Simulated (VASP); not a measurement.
Set up this calculation in VASP 6.6.1, as the native input.

```
Task                   : single point
Functional             : PBE
Potentials or basis    : VASP PAW PBE potentials, release 64 (Ba_sv, Zn, S, O)
Cutoff                 : 520 eV
k mesh                 : 2 × 2 × 2
Occupations            : fermi-dirac, width 0.1 eV
Spin                   : no spin polarisation
Dipole correction      : no
Further INCAR settings : LREAL = Auto; ALGO = Normal; EDIFF = 1e-06; NBANDS = 78
```

The structure of Ba4Zn4S4O3 (a cell with a defect) lies in POSCAR:

```
Ba4Zn4S4O3
1.0
    8.0003640000      0.0000000000      0.0000000000
    2.0000910000     -6.4891510000      0.0000000000
    0.0000000000      0.0000000000     -6.1766100000
Ba Zn S O
4 4 4 3
Direct
    0.2051914589      0.2429912634      0.7568565929
    0.3203438695      0.7659818673      0.2460093806
    0.6665109464      0.2391180295      0.7534508412
    0.7996591351      0.7660325673      0.2461316159
    0.0287714010      0.8656127743      0.7397038181
    0.4492440611      0.1891658863      0.2500131949
    0.5496281671      0.8064511059      0.7461262731
    0.9581268456      0.1768141934      0.2838955349
    0.3381522051      0.6322603681      0.7474632525
    0.1512569579      0.3768059951      0.2548533905
    0.8447201233      0.6218839722      0.7484351448
    0.6617648387      0.3665470260      0.2511473122
    0.0196687256     -0.0682503767      0.1086050439
    0.4951383726      0.0075205524     -0.0064090172
    0.4948271208      0.0112589459      0.5068127986
```

The input as run:

INCAR

```
ALGO = Normal ; EDIFF = 1E-6
ENCUT = 520 ; GGA = PE
ISIF = 2 ; ISMEAR = -1
LASPH = True ; LCHARG = False
LREAL = Auto ; LWAVE = False
NBANDS = 78 ; NELM = 60
PREC = Accurate ; SIGMA = 0.1
```

KPOINTS

```
k-points
0
Gamma
  2 2 2
```

Potentials or basis: VASP PAW PBE potentials, release 64 (Ba_sv, Zn, S, O).

Run with:

```console
$ cat potpaw_PBE.64/Ba_sv/POTCAR potpaw_PBE.64/Zn/POTCAR potpaw_PBE.64/S/POTCAR potpaw_PBE.64/O/POTCAR > POTCAR
$ mpirun -np 1 vasp_std > vasp.out
```

Results of the run:

The pressure is 2.4 GPa. The largest force is 1.128 eV/Å. The band gap on the k mesh is 1.10 eV, indirect (least direct gap 1.39 eV).

Caveat: the k mesh is coarse (spacing up to 0.51 Å⁻¹), so the values aren't converged; spin-orbit coupling is left out, which moves the levels of the heavy elements.

Run time: 4.5 min on 1 thread of Intel(R) Xeon(R) Platinum 8559C (Emerald Rapids), on a shared host, peak memory 0.44 GiB.
